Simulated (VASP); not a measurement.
# CsMgF3 (Pm-3m) in VASP: a series of runs

Runs on CsMgF3. Level: PBEsol. Tasks: single point.

All numbers are computed with VASP 6.6.1; they aren't measurements. Logs are shortened: lines on timing, memory, paths and dates and some standing lists are left out, and cuts for length are marked.

### 1 The cell of the first run

The structure is cubic, space group Pm-3m (No. 221). Conventional cell: a = 4.252 Å, b = 4.252 Å, c = 4.252 Å, α = 90.00°, β = 90.00°, γ = 90.00°. Within 4.0 Å of Cs (site symmetry m-3m) lie 12 F at 3.01 Å and 8 Mg at 3.68 Å. Within 2.8 Å of Mg (site symmetry m-3m) lie 6 F at 2.13 Å. Within 2.8 Å of F (site symmetry 4/mmm) lie 2 Mg at 2.13 Å.

### 2 Single point, PBEsol

Input file INCAR:

```
SYSTEM = CsMgF3
PREC = Accurate
ENCUT = 600
EDIFF = 1E-6
ISMEAR = 0
SIGMA = 0.01
LREAL = .False.
LASPH = .True.
NELM = 120
ALGO = Normal
ISIF = 2
LWAVE = .False.
LCHARG = .True.
GGA = PS
LELF = .True.
LVHAR = .True.
NBANDS = 24
GGA_COMPAT = .False.
```

Input file KPOINTS:

```
Automatic mesh
0
Gamma
  7 7 7
  0 0 0
```

Input file POSCAR:

```
CsMgF3
1.0
    4.2523070000      0.0000000000      0.0000000000
    0.0000000000      4.2523070000      0.0000000000
    0.0000000000      0.0000000000      4.2523070000
Cs Mg F
1 1 3
Direct
    0.0000000000      0.0000000000      0.0000000000
    0.5000000000      0.5000000000      0.5000000000
    0.0000000000      0.5000000000      0.5000000000
    0.5000000000      0.0000000000      0.5000000000
    0.5000000000      0.5000000000      0.0000000000
```

Potentials or basis: VASP PAW PBE potentials, release 64 (Cs_sv, Mg, F).

Command:

```console
> cat potpaw_PBE.64/Cs_sv/POTCAR potpaw_PBE.64/Mg/POTCAR potpaw_PBE.64/F/POTCAR > POTCAR
> mpirun -np 1 vasp_std > vasp.out
```

OUTCAR:

```text
SYSTEM = CsMgF3
   PREC = Accurate
   ENCUT = 600
   EDIFF = 1E-6
   ISMEAR = 0
   LREAL = .False.
   LASPH = .True.
   NELM = 120
   ISIF = 2
   GGA = PS

 ion  position               nearest neighbor table
   1  0.000  0.000  0.000-
   2  0.500  0.500  0.500-   3 2.13   4 2.13   5 2.13   5 2.13   4 2.13   3 2.13
   3  0.000  0.500  0.500-   2 2.13   2 2.13
   4  0.500  0.000  0.500-   2 2.13   2 2.13
   5  0.500  0.500  0.000-   2 2.13   2 2.13

  LATTYP: Found a simple cubic cell.
 ALAT       =     4.2523070000

  Lattice vectors:

 A1 = (   4.2523070000,   0.0000000000,   0.0000000000)
 A2 = (   0.0000000000,   4.2523070000,   0.0000000000)
 A3 = (   0.0000000000,   0.0000000000,   4.2523070000)

Analysis of symmetry for initial positions (statically):
=====================================================================
 Subroutine PRICEL returns:
 Original cell was already a primitive cell.

 Routine SETGRP: Setting up the symmetry group for a
 simple cubic supercell.

 Subroutine GETGRP returns: Found 48 space group operations
 (whereof 48 operations were pure point group operations)
 out of a pool of 48 trial point group operations.

The static configuration has the point symmetry O_h .

Analysis of symmetry for dynamics (positions and initial velocities):
=====================================================================
 Subroutine PRICEL returns:
 Original cell was already a primitive cell.

 Routine SETGRP: Setting up the symmetry group for a
 simple cubic supercell.

 Subroutine GETGRP returns: Found 48 space group operations
 (whereof 48 operations were pure point group operations)
 out of a pool of 48 trial point group operations.

The dynamic configuration has the point symmetry O_h .

 Subroutine INISYM returns: Found 48 space group operations
 (whereof 48 operations are pure point group operations),
 and found     1 'primitive' translations

----------------------------------------------------------------------------------------

                                     Primitive cell

  volume of cell :      76.8907

  direct lattice vectors                    reciprocal lattice vectors
     4.252307000  0.000000000  0.000000000     0.235166464  0.000000000  0.000000000
     0.000000000  4.252307000  0.000000000     0.000000000  0.235166464  0.000000000
     0.000000000  0.000000000  4.252307000     0.000000000  0.000000000  0.235166464

  length of vectors
     4.252307000  4.252307000  4.252307000     0.235166464  0.235166464  0.235166464

  position of ions in fractional coordinates (direct lattice)
     0.000000000  0.000000000  0.000000000
     0.500000000  0.500000000  0.500000000
     0.000000000  0.500000000  0.500000000
     0.500000000  0.000000000  0.500000000
     0.500000000  0.500000000  0.000000000

  ion indices of the primitive-cell ions
   primitive index   ion index
                 1           1
                 2           2
                 3           3
                 4           4
                 5           5

----------------------------------------------------------------------------------------

 KPOINTS: Automatic mesh

Automatic generation of k-mesh.
 Grid dimensions read from file:
 generate k-points for:    7    7    7

 Generating k-lattice:

  Cartesian coordinates                     Fractional coordinates (reciprocal lattice)
     0.033595209  0.000000000  0.000000000     0.142857143  0.000000000  0.000000000
     0.000000000  0.033595209  0.000000000     0.000000000  0.142857143  0.000000000
     0.000000000  0.000000000  0.033595209     0.000000000  0.000000000  0.142857143

  Length of vectors
     0.033595209  0.033595209  0.033595209

  Shift w.r.t. Gamma in fractional coordinates (k-lattice)
     0.000000000  0.000000000  0.000000000

 Subroutine IBZKPT returns following result:
 ===========================================

 Found     20 irreducible k-points:

 Following reciprocal coordinates:
            Coordinates               Weight
  0.000000  0.000000  0.000000      1.000000
  0.142857  0.000000  0.000000      6.000000
  0.285714  0.000000  0.000000      6.000000
  0.428571  0.000000  0.000000      6.000000
  0.142857  0.142857  0.000000     12.000000
  0.285714  0.142857  0.000000     24.000000
[... 12 lines left out ...]
  0.428571  0.428571  0.285714     24.000000
  0.428571  0.428571  0.428571      8.000000
   k-points           NKPTS =     20   k-points in BZ     NKDIM =     20   number of bands    NBANDS=     24
   number of dos      NEDOS =    301   number of ions     NIONS =      5
   total plane-waves  NPLWV =  46656
   dimension x,y,z NGX =    36 NGY =   36 NGZ =   36
   dimension x,y,z NGXF=    72 NGYF=   72 NGZF=   72
   ions per type =               1   1   3
   NGX,Y,Z   is equivalent  to a cutoff of  14.07, 14.07, 14.07 a.u.
   NGXF,Y,Z  is equivalent  to a cutoff of  28.15, 28.15, 28.15 a.u.
 SYSTEM =  CsMgF3
   PREC   = accura    normal or accurate (medium, high low for compatibility)
   ISTART =      0    job   : 0-new  1-cont  2-samecut
   ICHARG =      2    charge: 1-file 2-atom 10-const
   ISPIN  =      1    spin polarized calculation?
   LNONCOLLINEAR =      F non collinear calculations
   LSORBIT =      F    spin-orbit coupling
   LASPH  =      T    aspherical Exc in radial PAW
   ENCUT  =  600.0 eV  44.10 Ry    6.64 a.u.   8.49  8.49  8.49*2*pi/ulx,y,z
   NELM   =    120;   NELMIN=  2; NELMDL= -5     # of ELM steps
   EDIFF  = 0.1E-05   stopping-criterion for ELM
   LREAL  =      F    real-space projection
   EDIFFG = 0.1E-04   stopping-criterion for IOM
   NSW    =      0    number of steps for IOM
   IBRION =     -1    ionic relax: 0-MD 1-quasi-New 2-CG
   NFREE  =      0    steps in history (QN), initial steepest desc. (CG)
   ISIF   =      2    stress and relaxation
   ISYM   =      2    0-nonsym 1-usesym 2-fastsym
   POTIM  = 0.5000    time-step for ionic-motion
   TEBEG  =    0.0;   TEEND  =   0.0 temperature during run
   PSTRESS=    0.0 pullay stress
   NELECT =      32.0000    total number of electrons
   NUPDOWN=      -1.0000    fix difference up-down
   EMIN   =  10.00;   EMAX   =-10.00  energy-range for DOS
   EFERMI =   0.00;   METHOD = LEGACY
   ISMEAR =     0;   SIGMA  =   0.01  broadening in eV -4-tet -1-fermi 0-gaus
   EFERMI_NEDOS =   21; number of points for ismear=-14 and -15
   IALGO  =     38    algorithm
   IMIX   =      4    mixing-type and parameters
     AMIX     =   0.40;   BMIX     =  1.00
     AMIX_MAG =   1.60;   BMIX_MAG =  1.00
  volume/ion in A,a.u.               =      15.38       103.78
  Fermi-wavevector in a.u.,A,eV,Ry     =   1.222269  2.309754 20.326316  1.493942
  Thomas-Fermi vector in A             =   2.357422
   LORBIT       =      0    0 simple, 1 ext, 2 COOP (PROOUT), +10 PAW based schemes
   GGA     = PS    functional components
   LHFCALC =     F    Hartree Fock is set to
   AEXX    =    0.0000 exact exchange contribution
   IVDW    =     0    specifies the selected vdW correction
   LEPSILON=     F    determine dielectric tensor
   LRPA    =     F    only Hartree local field effects (RPA)
 non-spin polarized calculation
 Gauss-broadening in eV      SIGMA  =   0.01
  energy-cutoff  :      600.00
  volume of cell :       76.89
 maximum number of plane-waves:      2588
 NGX is ok and might be reduce to    36
   NGX = 17   NGY = 17   NGZ = 17

 number of electron      32.0000038 magnetization

 Free energy of the ion-electron system (eV)
  ---------------------------------------------------
  ext. energy  EPLUGINS =         0.00000000
  ---------------------------------------------------
  free energy    TOTEN  =       -24.57558941 eV

  energy without entropy =      -24.57558941  energy(sigma->0) =      -24.57558941

 E-fermi :  -1.1501     XC(G=0):  -9.8948

 val. band max:       -1.2505040411   @ k =   0.0000   0.0000   0.0000
 cond. band min:       5.2588214891   @ k =   0.0000   0.0000   0.0000
 fundamental gap:      6.5093255301
 Fermi energy:        -1.1500750019

 k-point     1 :       0.0000    0.0000    0.0000
  band No.  band energies     occupation
      1     -21.1017      2.00000
      2     -20.5030      2.00000
      3     -20.5030      2.00000
      4     -17.9005      2.00000
      5      -5.4254      2.00000
      6      -5.4254      2.00000
[... 16 lines left out ...]
     23      11.6119      0.00000
     24      13.8788      0.00000

 k-point     2 :       0.1429    0.0000    0.0000
  band No.  band energies     occupation
      1     -21.0673      2.00000
      2     -20.5227      2.00000
      3     -20.5020      2.00000
      4     -17.9176      2.00000
      5      -5.3907      2.00000
      6      -5.3555      2.00000
[... 16 lines left out ...]
     23      11.5001      0.00000
     24      14.0207      0.00000

 k-point     3 :       0.2857    0.0000    0.0000
  band No.  band energies     occupation
      1     -20.9750      2.00000
      2     -20.5821      2.00000
      3     -20.4997      2.00000
      4     -17.9561      2.00000
      5      -5.3035      2.00000
      6      -5.1745      2.00000
[... 16 lines left out ...]
     23      11.3327      0.00000
     24      14.3687      0.00000

 k-point     4 :       0.4286    0.0000    0.0000
  band No.  band energies     occupation
      1     -20.8608      2.00000
      2     -20.6698      2.00000
      3     -20.4979      2.00000
      4     -17.9870      2.00000
      5      -5.2226      2.00000
      6      -4.9920      2.00000
[... 16 lines left out ...]
     23      12.2025      0.00000
     24      14.0165      0.00000

 k-point     5 :       0.1429    0.1429    0.0000
  band No.  band energies     occupation
      1     -21.0349      2.00000
      2     -20.5298      2.00000
      3     -20.5119      2.00000
      4     -17.9326      2.00000
      5      -5.4333      2.00000
      6      -5.2867      2.00000
[... 16 lines left out ...]
     23      11.5140      0.00000
     24      13.4514      0.00000

 k-point     6 :       0.2857    0.1429    0.0000
  band No.  band energies     occupation
      1     -20.9475      2.00000
      2     -20.5806      2.00000
      3     -20.5134      2.00000
      4     -17.9664      2.00000
      5      -5.4020      2.00000
      6      -5.1295      2.00000
[... 16 lines left out ...]
     23      11.4808      0.00000
     24      13.3518      0.00000
[... 271 lines left out ...]
 k-point    17 :       0.2857    0.2857    0.2857
  band No.  band energies     occupation
      1     -20.7972      2.00000
      2     -20.5834      2.00000
      3     -20.5834      2.00000
      4     -17.9927      2.00000
      5      -5.6193      2.00000
      6      -5.6193      2.00000
[... 16 lines left out ...]
     23      11.9165      0.00000
     24      12.9344      0.00000

 k-point    18 :       0.4286    0.2857    0.2857
  band No.  band energies     occupation
      1     -20.7287      2.00000
      2     -20.6312      2.00000
      3     -20.5803      2.00000
      4     -17.9945      2.00000
      5      -5.7264      2.00000
      6      -5.6860      2.00000
[... 16 lines left out ...]
     23      12.1000      0.00000
     24      13.1478      0.00000

 k-point    19 :       0.4286    0.4286    0.2857
  band No.  band energies     occupation
      1     -20.6785      2.00000
      2     -20.6289      2.00000
      3     -20.6114      2.00000
      4     -17.9867      2.00000
      5      -5.8557      2.00000
      6      -5.8392      2.00000
[... 16 lines left out ...]
     23      12.4998      0.00000
     24      13.7521      0.00000

 k-point    20 :       0.4286    0.4286    0.4286
  band No.  band energies     occupation
      1     -20.6505      2.00000
      2     -20.6251      2.00000
      3     -20.6251      2.00000
      4     -17.9676      2.00000
      5      -5.9890      2.00000
      6      -5.9890      2.00000
[... 16 lines left out ...]
     23      12.9603      0.00000
     24      14.5527      0.00000

------------------------ aborting loop because EDIFF is reached ----------------------------------------

  FORCE on cell =-STRESS in cart. coord.  units (eV):
  Direction    XX          YY          ZZ          XY          YZ          ZX
  --------------------------------------------------------------------------------------
  -------------------------------------------------------------------------------------
  Total       -1.6975528     -1.6975528     -1.6975528     -0.0000000     -0.0000000     -0.0000000
  in kB      -35.3720349    -35.3720349    -35.3720349     -0.0000000     -0.0000000     -0.0000000
  external PRESSURE =     -35.3720349 kB  Pullay stress =       0.0000000 kB

 VOLUME and BASIS-vectors are now :
 -----------------------------------------------------------------------------
  energy-cutoff  :      600.00
  volume of cell :       76.89
      direct lattice vectors                 reciprocal lattice vectors
     4.252307000  0.000000000  0.000000000     0.235166464  0.000000000  0.000000000
     0.000000000  4.252307000  0.000000000     0.000000000  0.235166464  0.000000000
     0.000000000  0.000000000  4.252307000     0.000000000  0.000000000  0.235166464

 POSITION                                       TOTAL-FORCE (eV/Angst)
 -----------------------------------------------------------------------------------
      0.00000      0.00000      0.00000         0.000000      0.000000      0.000000
      2.12615      2.12615      2.12615         0.000000      0.000000      0.000000
      0.00000      2.12615      2.12615         0.000000      0.000000      0.000000
      2.12615      0.00000      2.12615         0.000000      0.000000      0.000000
      2.12615      2.12615      0.00000         0.000000      0.000000      0.000000
 -----------------------------------------------------------------------------------
    total drift:                                0.000000      0.000000      0.000000

  FREE ENERGIE OF THE ION-ELECTRON SYSTEM (eV)
  ---------------------------------------------------
  free  energy   TOTEN  =       -24.5755894118 eV

  energy  without entropy=      -24.5755894118  energy(sigma->0) =      -24.57558941
```

It took 22 s on 1 thread of Intel Xeon (Emerald Rapids), shared host; peak memory 0.23 GiB.

What came out:

```yaml
Free_energy: -24.5756 eV
Pressure: -3.5 GPa
Band_gap_on_the_k_mesh: 6.51 eV
```

Levels at points of the mesh, in eV from the valence-band top:
```tsv
k point	band 14	band 15	band 16	band 17	band 18	band 19
(0.00, 0.00, 0.00)	0.00	0.00	0.00	6.51	8.48	8.48
```

Caveat: the cell stands under tension; the PAW data sets were made with another functional, which shifts forces and pressure a little; spin-orbit coupling is left out, which moves the levels of the heavy elements; an odd mesh through Γ misses points on the zone boundary, where band edges can lie.

### 3 Single point, PBEsol

Input file INCAR:

```
ALGO = Normal ; EDIFF = 1E-6
ENCUT = 600 ; GGA = PS
GGA_COMPAT = False ; ISIF = 2
ISMEAR = 0 ; LASPH = True
LCHARG = True ; LELF = True
LREAL = False ; LVHAR = True
LWAVE = False ; NBANDS = 24
NELM = 120 ; PREC = Accurate
SIGMA = 0.01
```

Input file KPOINTS:

```
k-points
0
Gamma
  2 2 2
```

POSCAR is that of step 2.

Potentials or basis: VASP PAW PBE potentials, release 64 (Cs_sv, Mg, F).

Command:

```console
> cat potpaw_PBE.64/Cs_sv/POTCAR potpaw_PBE.64/Mg/POTCAR potpaw_PBE.64/F/POTCAR > POTCAR
> mpirun -np 1 vasp_std > vasp.out
```

OUTCAR:

```text
EDIFF = 1E-6
   ENCUT = 600
   GGA = PS
   ISIF = 2
   ISMEAR = 0
   LASPH = True
   LREAL = False
   NELM = 120
   PREC = Accurate

 ion  position               nearest neighbor table
   1  0.000  0.000  0.000-
   2  0.500  0.500  0.500-   3 2.13   4 2.13   5 2.13   5 2.13   4 2.13   3 2.13
   3  0.000  0.500  0.500-   2 2.13   2 2.13
   4  0.500  0.000  0.500-   2 2.13   2 2.13
   5  0.500  0.500  0.000-   2 2.13   2 2.13

  LATTYP: Found a simple cubic cell.
[... 286 lines left out ...]
  Direction    XX          YY          ZZ          XY          YZ          ZX
  --------------------------------------------------------------------------------------
  -------------------------------------------------------------------------------------
  Total       -1.5858431     -1.5858431     -1.5858431     -0.0000000     -0.0000000     -0.0000000
  in kB      -33.0443303    -33.0443303    -33.0443303     -0.0000000     -0.0000000     -0.0000000
  external PRESSURE =     -33.0443303 kB  Pullay stress =       0.0000000 kB

 VOLUME and BASIS-vectors are now :
 -----------------------------------------------------------------------------
  energy-cutoff  :      600.00
  volume of cell :       76.89
      direct lattice vectors                 reciprocal lattice vectors
     4.252307000  0.000000000  0.000000000     0.235166464  0.000000000  0.000000000
     0.000000000  4.252307000  0.000000000     0.000000000  0.235166464  0.000000000
     0.000000000  0.000000000  4.252307000     0.000000000  0.000000000  0.235166464

 POSITION                                       TOTAL-FORCE (eV/Angst)
 -----------------------------------------------------------------------------------
      0.00000      0.00000      0.00000         0.000000      0.000000      0.000000
      2.12615      2.12615      2.12615         0.000000      0.000000      0.000000
      0.00000      2.12615      2.12615         0.000000      0.000000      0.000000
      2.12615      0.00000      2.12615         0.000000      0.000000      0.000000
      2.12615      2.12615      0.00000         0.000000      0.000000      0.000000
 -----------------------------------------------------------------------------------
    total drift:                                0.000000      0.000000      0.000000

  FREE ENERGIE OF THE ION-ELECTRON SYSTEM (eV)
  ---------------------------------------------------
  free  energy   TOTEN  =       -24.5360711709 eV

  energy  without entropy=      -24.5360711709  energy(sigma->0) =      -24.53607117
```

stdout:

```text
POSCAR found type information on POSCAR CsMgF
 POSCAR found :  3 types and       5 ions
 scaLAPACK will be used
 -----------------------------------------------------------------------------
|                                                                             |
|                                                                             |
|     You enforced a specific xc type in the INCAR file but a different       |
|     I HOPE YOU KNOW WHAT YOU ARE DOING!                                     |
|                                                                             |
 -----------------------------------------------------------------------------

 LDA part: xc-table for (Slater+PW92), standard interpolation
 POSCAR, INCAR and KPOINTS ok, starting setup
 FFT: planning ... GRIDC
 FFT: planning ... GRID_SOFT
 FFT: planning ... GRID
 WAVECAR not read
 entering main loop
```

It took 11 s on 1 thread of Intel Xeon 8481C, shared host; peak memory 0.2 GiB.

What came out:

| Quantity | Value |
| --- | --- |
| Free energy | -24.5361 eV |
| Pressure | -3.3 GPa |
| Band gap on the k mesh | 6.50 eV |

Levels at points of the mesh, in eV from the valence-band top:
| k point | band 12 | band 13 | band 14 | band 15 | band 16 | band 17 | band 18 | band 19 | band 20 | band 21 |
| --- | --- | --- | --- | --- | --- | --- | --- | --- | --- | --- |
| (0.00, 0.00, 0.00) | -0.67 | -0.67 | 0.00 | 0.00 | 0.00 | 6.50 | 8.48 | 8.48 | 11.26 | 11.26 |
| (0.50, 0.00, 0.00) | -0.90 | -0.63 | -0.63 | -0.42 | -0.42 | 9.26 | 9.31 | 9.57 | 11.55 | 11.55 |
| (0.50, 0.50, 0.00) | -1.03 | -1.03 | -0.19 | -0.19 | -0.19 | 8.94 | 10.49 | 11.73 | 11.73 | 12.15 |
| (0.50, 0.50, 0.50) | -0.18 | -0.18 | -0.17 | -0.17 | -0.17 | 8.71 | 8.71 | 8.71 | 12.15 | 14.08 |

Caveat: the k points lie up to 0.74 Å⁻¹ apart; the PAW data sets were made with another functional, which shifts forces and pressure a little; spin-orbit coupling is left out, which moves the levels of the heavy elements.
